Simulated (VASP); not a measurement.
# YS (Fm-3m) in VASP: further runs

Aim: see how the results for YS move with the level of theory and the settings. Levels: PBEsol, LDA, BLYP+D3(BJ). Tasks: single point, relaxation of cell and atoms.

Program: VASP 6.6.1. These are calculated values, not measurements. Logs are shortened: lines on timing, memory, paths and dates and some standing lists are left out, and cuts for length are marked.

### Step 1. The cell of the first run

It takes space group Fm-3m (No. 225, cubic). The conventional cell has a = 5.462 Å, b = 5.462 Å, c = 5.462 Å, α = 90.00°, β = 90.00°, γ = 90.00°. Within 3.6 Å of Y (site symmetry m-3m) lie 6 S at 2.73 Å. S (site symmetry m-3m) has 6 Y at 2.73 Å within 3.6 Å.

### Step 2. Single point, PBEsol

The input, INCAR:

```
SYSTEM = YS
PREC = Accurate
ENCUT = 520
EDIFF = 1E-6
ISMEAR = -1
SIGMA = 0.1
LREAL = .FALSE.
LASPH = .TRUE.
NELM = 80
ALGO = Normal
ISIF = 2
LWAVE = .FALSE.
LCHARG = .FALSE.
GGA = PS
NBANDS = 16
```

The input, KPOINTS:

```
regular mesh
0
G
  7 7 7
  0 0 0
```

The input, POSCAR:

```
YS
1.0
    0.0000000000      2.7310773372      2.7310773372
    2.7310773372      0.0000000000      2.7310773372
    2.7310773372      2.7310773372      0.0000000000
Y S
1 1
Direct
    0.5000000000      0.5000000000      0.5000000000
    0.0000000000      0.0000000000      0.0000000000
```

Potentials or basis: VASP PAW PBE potentials, release 64 (Y_sv, S).

Started as:

```console
cat potpaw_PBE.64/Y_sv/POTCAR potpaw_PBE.64/S/POTCAR > POTCAR
mpirun -np 1 vasp_std > vasp.out
```

OUTCAR:

```text
SYSTEM = YS
   PREC = Accurate
   ENCUT = 520
   EDIFF = 1E-6
   ISMEAR = -1
   LREAL = .FALSE.
   LASPH = .TRUE.
   NELM = 80
   ISIF = 2
   GGA = PS

 ion  position               nearest neighbor table
   1  0.500  0.500  0.500-   2 2.73   2 2.73   2 2.73   2 2.73   2 2.73   2 2.73
   2  0.000  0.000  0.000-   1 2.73   1 2.73   1 2.73   1 2.73   1 2.73   1 2.73

  LATTYP: Found a face centered cubic cell.
 ALAT       =     5.4621546744

  Lattice vectors:

 A1 = (   0.0000000000,   2.7310773372,   2.7310773372)
 A2 = (   2.7310773372,   0.0000000000,   2.7310773372)
 A3 = (   2.7310773372,   2.7310773372,   0.0000000000)

Analysis of symmetry for initial positions (statically):
=====================================================================
 Subroutine PRICEL returns:
 Original cell was already a primitive cell.

 Routine SETGRP: Setting up the symmetry group for a
 face centered cubic supercell.

 Subroutine GETGRP returns: Found 48 space group operations
 (whereof 48 operations were pure point group operations)
 out of a pool of 48 trial point group operations.

The static configuration has the point symmetry O_h .

Analysis of symmetry for dynamics (positions and initial velocities):
=====================================================================
 Subroutine PRICEL returns:
 Original cell was already a primitive cell.

 Routine SETGRP: Setting up the symmetry group for a
 face centered cubic supercell.

 Subroutine GETGRP returns: Found 48 space group operations
 (whereof 48 operations were pure point group operations)
 out of a pool of 48 trial point group operations.

The dynamic configuration has the point symmetry O_h .

 Subroutine INISYM returns: Found 48 space group operations
 (whereof 48 operations are pure point group operations),
 and found     1 'primitive' translations

----------------------------------------------------------------------------------------

                                     Primitive cell

  volume of cell :      40.7410

  direct lattice vectors                    reciprocal lattice vectors
     0.000000000  2.731077337  2.731077337    -0.183077935  0.183077935  0.183077935
     2.731077337  0.000000000  2.731077337     0.183077935 -0.183077935  0.183077935
     2.731077337  2.731077337  0.000000000     0.183077935  0.183077935 -0.183077935

  length of vectors
     3.862326610  3.862326610  3.862326610     0.317100286  0.317100286  0.317100286

  position of ions in fractional coordinates (direct lattice)
[... 74 lines left out ...]
   EDIFF  = 0.1E-05   stopping-criterion for ELM
   LREAL  =      F    real-space projection
   EDIFFG = 0.1E-04   stopping-criterion for IOM
   NSW    =      0    number of steps for IOM
   IBRION =     -1    ionic relax: 0-MD 1-quasi-New 2-CG
   NFREE  =      0    steps in history (QN), initial steepest desc. (CG)
   ISIF   =      2    stress and relaxation
   ISYM   =      2    0-nonsym 1-usesym 2-fastsym
   POTIM  = 0.5000    time-step for ionic-motion
   TEBEG  =    0.0;   TEEND  =   0.0 temperature during run
   PSTRESS=    0.0 pullay stress
   NELECT =      17.0000    total number of electrons
   NUPDOWN=      -1.0000    fix difference up-down
   EMIN   =  10.00;   EMAX   =-10.00  energy-range for DOS
   EFERMI =   0.00;   METHOD = LEGACY
   ISMEAR =    -1;   SIGMA  =   0.10  broadening in eV -4-tet -1-fermi 0-gaus
   EFERMI_NEDOS =   21; number of points for ismear=-14 and -15
   IALGO  =     38    algorithm
   IMIX   =      4    mixing-type and parameters
     AMIX     =   0.40;   BMIX     =  1.00
     AMIX_MAG =   1.60;   BMIX_MAG =  1.00
  volume/ion in A,a.u.               =      20.37       137.47
  Fermi-wavevector in a.u.,A,eV,Ry     =   1.223340  2.311777 20.361942  1.496561
  Thomas-Fermi vector in A             =   2.358454
   LORBIT       =      0    0 simple, 1 ext, 2 COOP (PROOUT), +10 PAW based schemes
   GGA     = PS    functional components
   LHFCALC =     F    Hartree Fock is set to
   AEXX    =    0.0000 exact exchange contribution
   IVDW    =     0    specifies the selected vdW correction
   LEPSILON=     F    determine dielectric tensor
   LRPA    =     F    only Hartree local field effects (RPA)
 non-spin polarized calculation
  energy-cutoff  :      520.00
  volume of cell :       40.74
 maximum number of plane-waves:      1117
 NGX is ok and might be reduce to    30
   NGX = 15   NGY = 15   NGZ = 15

 number of electron      17.0000000 magnetization

 Free energy of the ion-electron system (eV)
  ---------------------------------------------------
  ext. energy  EPLUGINS =         0.00000000
  ---------------------------------------------------
  free energy    TOTEN  =       -15.47997265 eV

  energy without entropy =      -15.44852831  energy(sigma->0) =      -15.46425048

 E-fermi :   6.9270     XC(G=0): -10.7481

 val. band max:        6.8383343657   @ k =   0.1429   0.0000   0.0000
 cond. band min:       7.0386449614   @ k =   0.4286   0.1429   0.0000
 fundamental gap:      0.2003105957
 Fermi energy:         6.9269610870

 k-point     1 :       0.0000    0.0000    0.0000
  band No.  band energies     occupation
      1     -36.3632      2.00000
      2     -16.3230      2.00000
      3     -16.3230      2.00000
      4     -16.3230      2.00000
      5      -8.2982      2.00000
      6       3.4557      2.00000
[... 357 lines left out ...]
      3     -16.5764      2.00000
      4     -16.4489      2.00000
      5      -7.3256      2.00000
      6       1.1067      2.00000
[... 8 lines left out ...]
     15      14.6867      0.00000
     16      15.1149      0.00000

------------------------ aborting loop because EDIFF is reached ----------------------------------------

  FORCE on cell =-STRESS in cart. coord.  units (eV):
  Direction    XX          YY          ZZ          XY          YZ          ZX
  --------------------------------------------------------------------------------------
  -------------------------------------------------------------------------------------
  Total       -0.0126550     -0.0126550     -0.0126550     -0.0000000     -0.0000000      0.0000000
  in kB       -0.4976698     -0.4976698     -0.4976698     -0.0000000     -0.0000000      0.0000000
  external PRESSURE =      -0.4976698 kB  Pullay stress =       0.0000000 kB

 VOLUME and BASIS-vectors are now :
 -----------------------------------------------------------------------------
  energy-cutoff  :      520.00
  volume of cell :       40.74
      direct lattice vectors                 reciprocal lattice vectors
     0.000000000  2.731077337  2.731077337    -0.183077935  0.183077935  0.183077935
     2.731077337  0.000000000  2.731077337     0.183077935 -0.183077935  0.183077935
     2.731077337  2.731077337  0.000000000     0.183077935  0.183077935 -0.183077935

 POSITION                                       TOTAL-FORCE (eV/Angst)
 -----------------------------------------------------------------------------------
      2.73108      2.73108      2.73108         0.000000     -0.000000     -0.000000
      0.00000      0.00000      0.00000        -0.000000      0.000000      0.000000
 -----------------------------------------------------------------------------------
    total drift:                                0.000000     -0.000000      0.000000

  FREE ENERGIE OF THE ION-ELECTRON SYSTEM (eV)
  ---------------------------------------------------
  free  energy   TOTEN  =       -15.4799726523 eV

  energy  without entropy=      -15.4485283063  energy(sigma->0) =      -15.46425048
```

OSZICAR:

```text
N       E                     dE             d eps       ncg     rms          rms(c)
DAV:   1     0.555674578871E+02    0.55567E+02   -0.77616E+03   640   0.956E+02
DAV:   2    -0.123447004668E+02   -0.67912E+02   -0.64650E+02   880   0.214E+02
DAV:   3    -0.161175037960E+02   -0.37728E+01   -0.37492E+01   936   0.366E+01
DAV:   4    -0.162264634597E+02   -0.10896E+00   -0.10890E+00   856   0.569E+00
DAV:   5    -0.162288579102E+02   -0.23945E-02   -0.23944E-02   880   0.649E-01    0.277E+01
DAV:   6    -0.155440404207E+02    0.68482E+00   -0.91080E-01   720   0.617E+00    0.201E+01
DAV:   7    -0.154932417710E+02    0.50799E-01   -0.42368E-01   944   0.415E+00    0.593E+00
DAV:   8    -0.154807325861E+02    0.12509E-01   -0.86210E-02   752   0.188E+00    0.487E-01
DAV:   9    -0.154800441042E+02    0.68848E-03   -0.60787E-03   744   0.532E-01    0.213E-01
DAV:  10    -0.154799776802E+02    0.66424E-04   -0.28692E-04   800   0.139E-01    0.138E-01
DAV:  11    -0.154799789395E+02   -0.12593E-05   -0.13817E-04   832   0.823E-02    0.111E-01
DAV:  12    -0.154799725232E+02    0.64163E-05   -0.28720E-05   768   0.407E-02    0.278E-02
DAV:  13    -0.154799726523E+02   -0.12911E-06   -0.15196E-06   552   0.953E-03
   1 F= -.15479973E+02 E0= -.15464250E+02  d E =-.314443E-01
```

Run time: 15 s. Hardware: 1 thread of Intel Xeon Platinum 8488C (Sapphire Rapids), shared host; peak memory 0.18 GiB.

Results:

- Free energy: -15.4800 eV
- Pressure: 0.0 GPa
- Band gap on the k mesh: zero (an odd number of electrons rules out a gap without spin polarisation)

Caveat: the PAW data sets were made with another functional, which shifts forces and pressure a little.

### Step 3. Relaxation of cell and atoms, LDA

This run uses another cell than the first one, of 20.65 Å³/atom.

The input, INCAR:

```
PREC = Accurate
ENCUT = 600
EDIFF = 1E-6
ISMEAR = -1
SIGMA = 0.1
LREAL = F
LASPH = T
NELM = 60
ALGO = Normal
ISIF = 3
LWAVE = F
LCHARG = F
GGA = CA
IBRION = 2
NSW = 80
EDIFFG = -0.05
```

The input, KPOINTS:

```
Automatic mesh
0
Gamma
  7 7 7
```

The input, POSCAR:

```
YS
1.0
    0.0000000000      2.7436500000      2.7436500000
    2.7436500000      0.0000000000      2.7436500000
    2.7436500000      2.7436500000      0.0000000000
Y S
1 1
Direct
    0.5000000000      0.5000000000      0.5000000000
    0.0000000000      0.0000000000      0.0000000000
```

Potentials or basis: VASP PAW LDA potentials, release 64 (Y_sv, S).

Started as:

```console
cat potpaw_LDA.64/Y_sv/POTCAR potpaw_LDA.64/S/POTCAR > POTCAR
mpirun -np 1 vasp_std > vasp.out
```

Wall time 23 s (1 thread of Intel Xeon Platinum 8488C (Sapphire Rapids), shared host); peak memory 0.18 GiB.

It converged, with:

- Free energy: -16.0503 eV
- Relaxed volume: 19.91 Å³/atom
- Relaxed cell: a = 3.833 Å, b = 3.833 Å, c = 3.833 Å, α = 60.00°, β = 60.00°, γ = 60.00°
- Space group after relaxing (to 0.1 Å): Fm-3m (No. 225)
- Energy gained by relaxing: 9.0 meV/atom
- Ionic steps: 3
- Pressure after relaxing: 0.0 GPa
- Band gap on the k mesh: zero (an odd number of electrons rules out a gap without spin polarisation)

The path:
```csv
step,energy change (eV),largest force (eV/Å),pressure (GPa),volume (Å³)
1,0.0000,0.0000,-3.73,41.31
2,-0.0020,0.0000,3.97,38.50
3,-0.0179,0.0000,-0.03,39.82
```

Final structure:
```xyz
2
Lattice="0.0000 2.7104 2.7104 2.7104 0.0000 2.7104 2.7104 2.7104 0.0000" Properties=species:S:1:pos:R:3 pbc="T T T"
Y     2.7104    2.7104    2.7104
S     0.0000    0.0000    0.0000
```

Levels at points of the mesh, in eV from the Fermi level:
```tsv
k point	band 7	band 8	band 9	band 10	band 11	band 12
(0.00, 0.00, 0.00)	-3.42	-3.42	-0.32	-0.32	-0.32	0.56
```

LDA usually gives volumes a few per cent too small. Zero-point motion and thermal expansion aren't in these numbers.

### Step 4. Relaxation of cell and atoms, BLYP+D3(BJ)

This run uses another cell than the first one, of 20.65 Å³/atom.

The input, INCAR:

```
SYSTEM = YS
PREC = Accurate
ENCUT = 600
EDIFF = 1E-6
ISMEAR = -1
SIGMA = 0.1
LREAL = .False.
LASPH = .True.
NELM = 60
ALGO = Normal
ISIF = 3
LWAVE = .False.
LCHARG = .False.
GGA = B5
ALDAX = 1.0
AGGAX = 1.0
AGGAC = 1.0
ALDAC = 0.0
IVDW = 12
VDW_S6 = 1.0
VDW_S8 = 2.6996
VDW_A1 = 0.4298
VDW_A2 = 4.2359
IBRION = 2
NSW = 80
EDIFFG = -0.05
```

The input, KPOINTS:

```
regular mesh
0
Gamma
  7 7 7
  0 0 0
```

POSCAR is that of step 3.

Potentials or basis: VASP PAW PBE potentials, release 64 (Y_sv, S).

Started as:

```console
cat potpaw_PBE.64/Y_sv/POTCAR potpaw_PBE.64/S/POTCAR > POTCAR
mpirun -np 1 vasp_std > vasp.out
```

Wall time 52 s (1 thread of Intel Xeon Platinum 8488C (Sapphire Rapids), shared host); peak memory 0.2 GiB.

Results (log left out):

| Property | Result |
| --- | --- |
| Free energy | -15.0273 eV |
| Relaxed volume | 20.54 Å³/atom |
| Relaxed cell | a = 3.873 Å, b = 3.873 Å, c = 3.873 Å, α = 60.00°, β = 60.00°, γ = 60.00° |
| Space group after relaxing (to 0.1 Å) | Fm-3m (No. 225) |
| Energy gained by relaxing | 0.2 meV/atom |
| Ionic steps | 3 |
| Pressure after relaxing | 0.0 GPa |
| Band gap on the k mesh | zero (an odd number of electrons rules out a gap without spin polarisation) |
| Dispersion energy per atom | -0.957 eV |

The path:
| step | energy change (eV) | largest force (eV/Å) | pressure (GPa) | volume (Å³) |
| --- | --- | --- | --- | --- |
| 1 | 0.0000 | 0.0000 | -0.60 | 41.31 |
| 2 | 0.0000 | 0.0000 | 0.55 | 40.84 |
| 3 | -0.0004 | 0.0000 | -0.01 | 41.07 |

Final structure:
```xyz
2
Lattice="0.0000 2.7384 2.7384 2.7384 0.0000 2.7384 2.7384 2.7384 0.0000" Properties=species:S:1:pos:R:3 pbc="T T T"
Y     2.7384    2.7384    2.7384
S     0.0000    0.0000    0.0000
```

Levels at points of the mesh, in eV from the Fermi level:
| k point | band 6 | band 7 | band 8 | band 9 | band 10 | band 11 | band 12 |
| --- | --- | --- | --- | --- | --- | --- | --- |
| (0.00, 0.00, 0.00) | -3.64 | -3.64 | -3.64 | -0.31 | -0.31 | -0.31 | 0.49 |

Caveat: the PAW data sets were made with another functional, which shifts forces and pressure a little.

### Step 5. Relaxation of cell and atoms, PBEsol

This run uses another cell than the first one, of 20.65 Å³/atom.

The input, INCAR:

```
SYSTEM = YS
PREC = Accurate
ENCUT = 600
EDIFF = 1E-6
ISMEAR = -1
SIGMA = 0.1
LREAL = .FALSE.
LASPH = .TRUE.
NELM = 100
ALGO = Normal
ISIF = 3
LWAVE = .FALSE.
LCHARG = .FALSE.
GGA = PS
IBRION = 2
NSW = 80
EDIFFG = -0.05
```

The input, KPOINTS:

```
regular mesh
0
G
  7 7 7
  0 0 0
```

POSCAR is that of step 4.

Started as:

```console
cat potpaw_PBE.64/Y_sv/POTCAR potpaw_PBE.64/S/POTCAR > POTCAR
mpirun -np 1 vasp_std > vasp.out
```

Run time: 26 s. Hardware: 1 thread of Intel Xeon Platinum 8488C (Sapphire Rapids), shared host; peak memory 0.2 GiB.

It converged, with:

* Free energy: -15.4805 eV
* Relaxed volume: 20.36 Å³/atom
* Relaxed cell: a = 3.862 Å, b = 3.862 Å, c = 3.862 Å, α = 60.00°, β = 60.00°, γ = 60.00°
* Space group after relaxing (to 0.1 Å): Fm-3m (No. 225)
* Energy gained by relaxing: 1.3 meV/atom
* Ionic steps: 3
* Pressure after relaxing: 0.0 GPa
* Band gap on the k mesh: zero (an odd number of electrons rules out a gap without spin polarisation)

The path:
| step | energy change (eV) | largest force (eV/Å) | pressure (GPa) | volume (Å³) |
| --- | --- | --- | --- | --- |
| 1 | 0.0000 | 0.0000 | -1.43 | 41.31 |
| 2 | -0.0005 | 0.0000 | 1.33 | 40.22 |
| 3 | -0.0026 | 0.0000 | -0.01 | 40.73 |

Final structure:
```cif
data_structure
_symmetry_space_group_name_H-M 'P 1'
_symmetry_Int_Tables_number 1
_cell_length_a 3.8619
_cell_length_b 3.8619
_cell_length_c 3.8619
_cell_angle_alpha 60.000
_cell_angle_beta 60.000
_cell_angle_gamma 60.000
_cell_volume 40.73
loop_
_atom_site_label
_atom_site_type_symbol
_atom_site_fract_x
_atom_site_fract_y
_atom_site_fract_z
_atom_site_occupancy
Y1 Y 0.50000 0.50000 0.50000 1
S1 S 0.00000 0.00000 0.00000 1
```

Levels at points of the mesh, in eV from the Fermi level:
```csv
k point,band 6,band 7,band 8,band 9,band 10,band 11,band 12
"(0.00, 0.00, 0.00)",-3.47,-3.47,-3.47,-0.29,-0.29,-0.29,0.57
```

Caveat: the PAW data sets were made with another functional, which shifts forces and pressure a little.

### Step 6. The runs side by side

```csv
task,level,potentials or basis,cell,cutoff (eV),gap on the mesh (eV),pressure (GPa),relaxed volume (Å³/atom)
single point,PBEsol,"VASP PAW PBE potentials, release 64 (Y_sv, S)","a = 3.862 Å, angles 60.0°, 2 atoms",520,none,0.0,-
relaxation of cell and atoms,LDA,"VASP PAW LDA potentials, release 64 (Y_sv, S)","relaxed from a = 3.880 Å, angles 60.0°, 2 atoms",600,none,0.0,19.91
relaxation of cell and atoms,BLYP+D3(BJ),"VASP PAW PBE potentials, release 64 (Y_sv, S)","relaxed from a = 3.880 Å, angles 60.0°, 2 atoms",600,none,0.0,20.54
relaxation of cell and atoms,PBEsol,"VASP PAW PBE potentials, release 64 (Y_sv, S)","relaxed from a = 3.880 Å, angles 60.0°, 2 atoms",600,none,0.0,20.36
```

Alike in all rows: no spin polarisation; k mesh 7 × 7 × 7; smearing fermi-dirac 0.1 eV.

Caveats: the PAW data sets were made with another functional, which shifts forces and pressure a little (at least some runs).

Total energies depend on the potentials used, so only differences within one code and one set of settings carry meaning.

The gap in the log of VASP goes by the Fermi energy; the results here count the filled bands.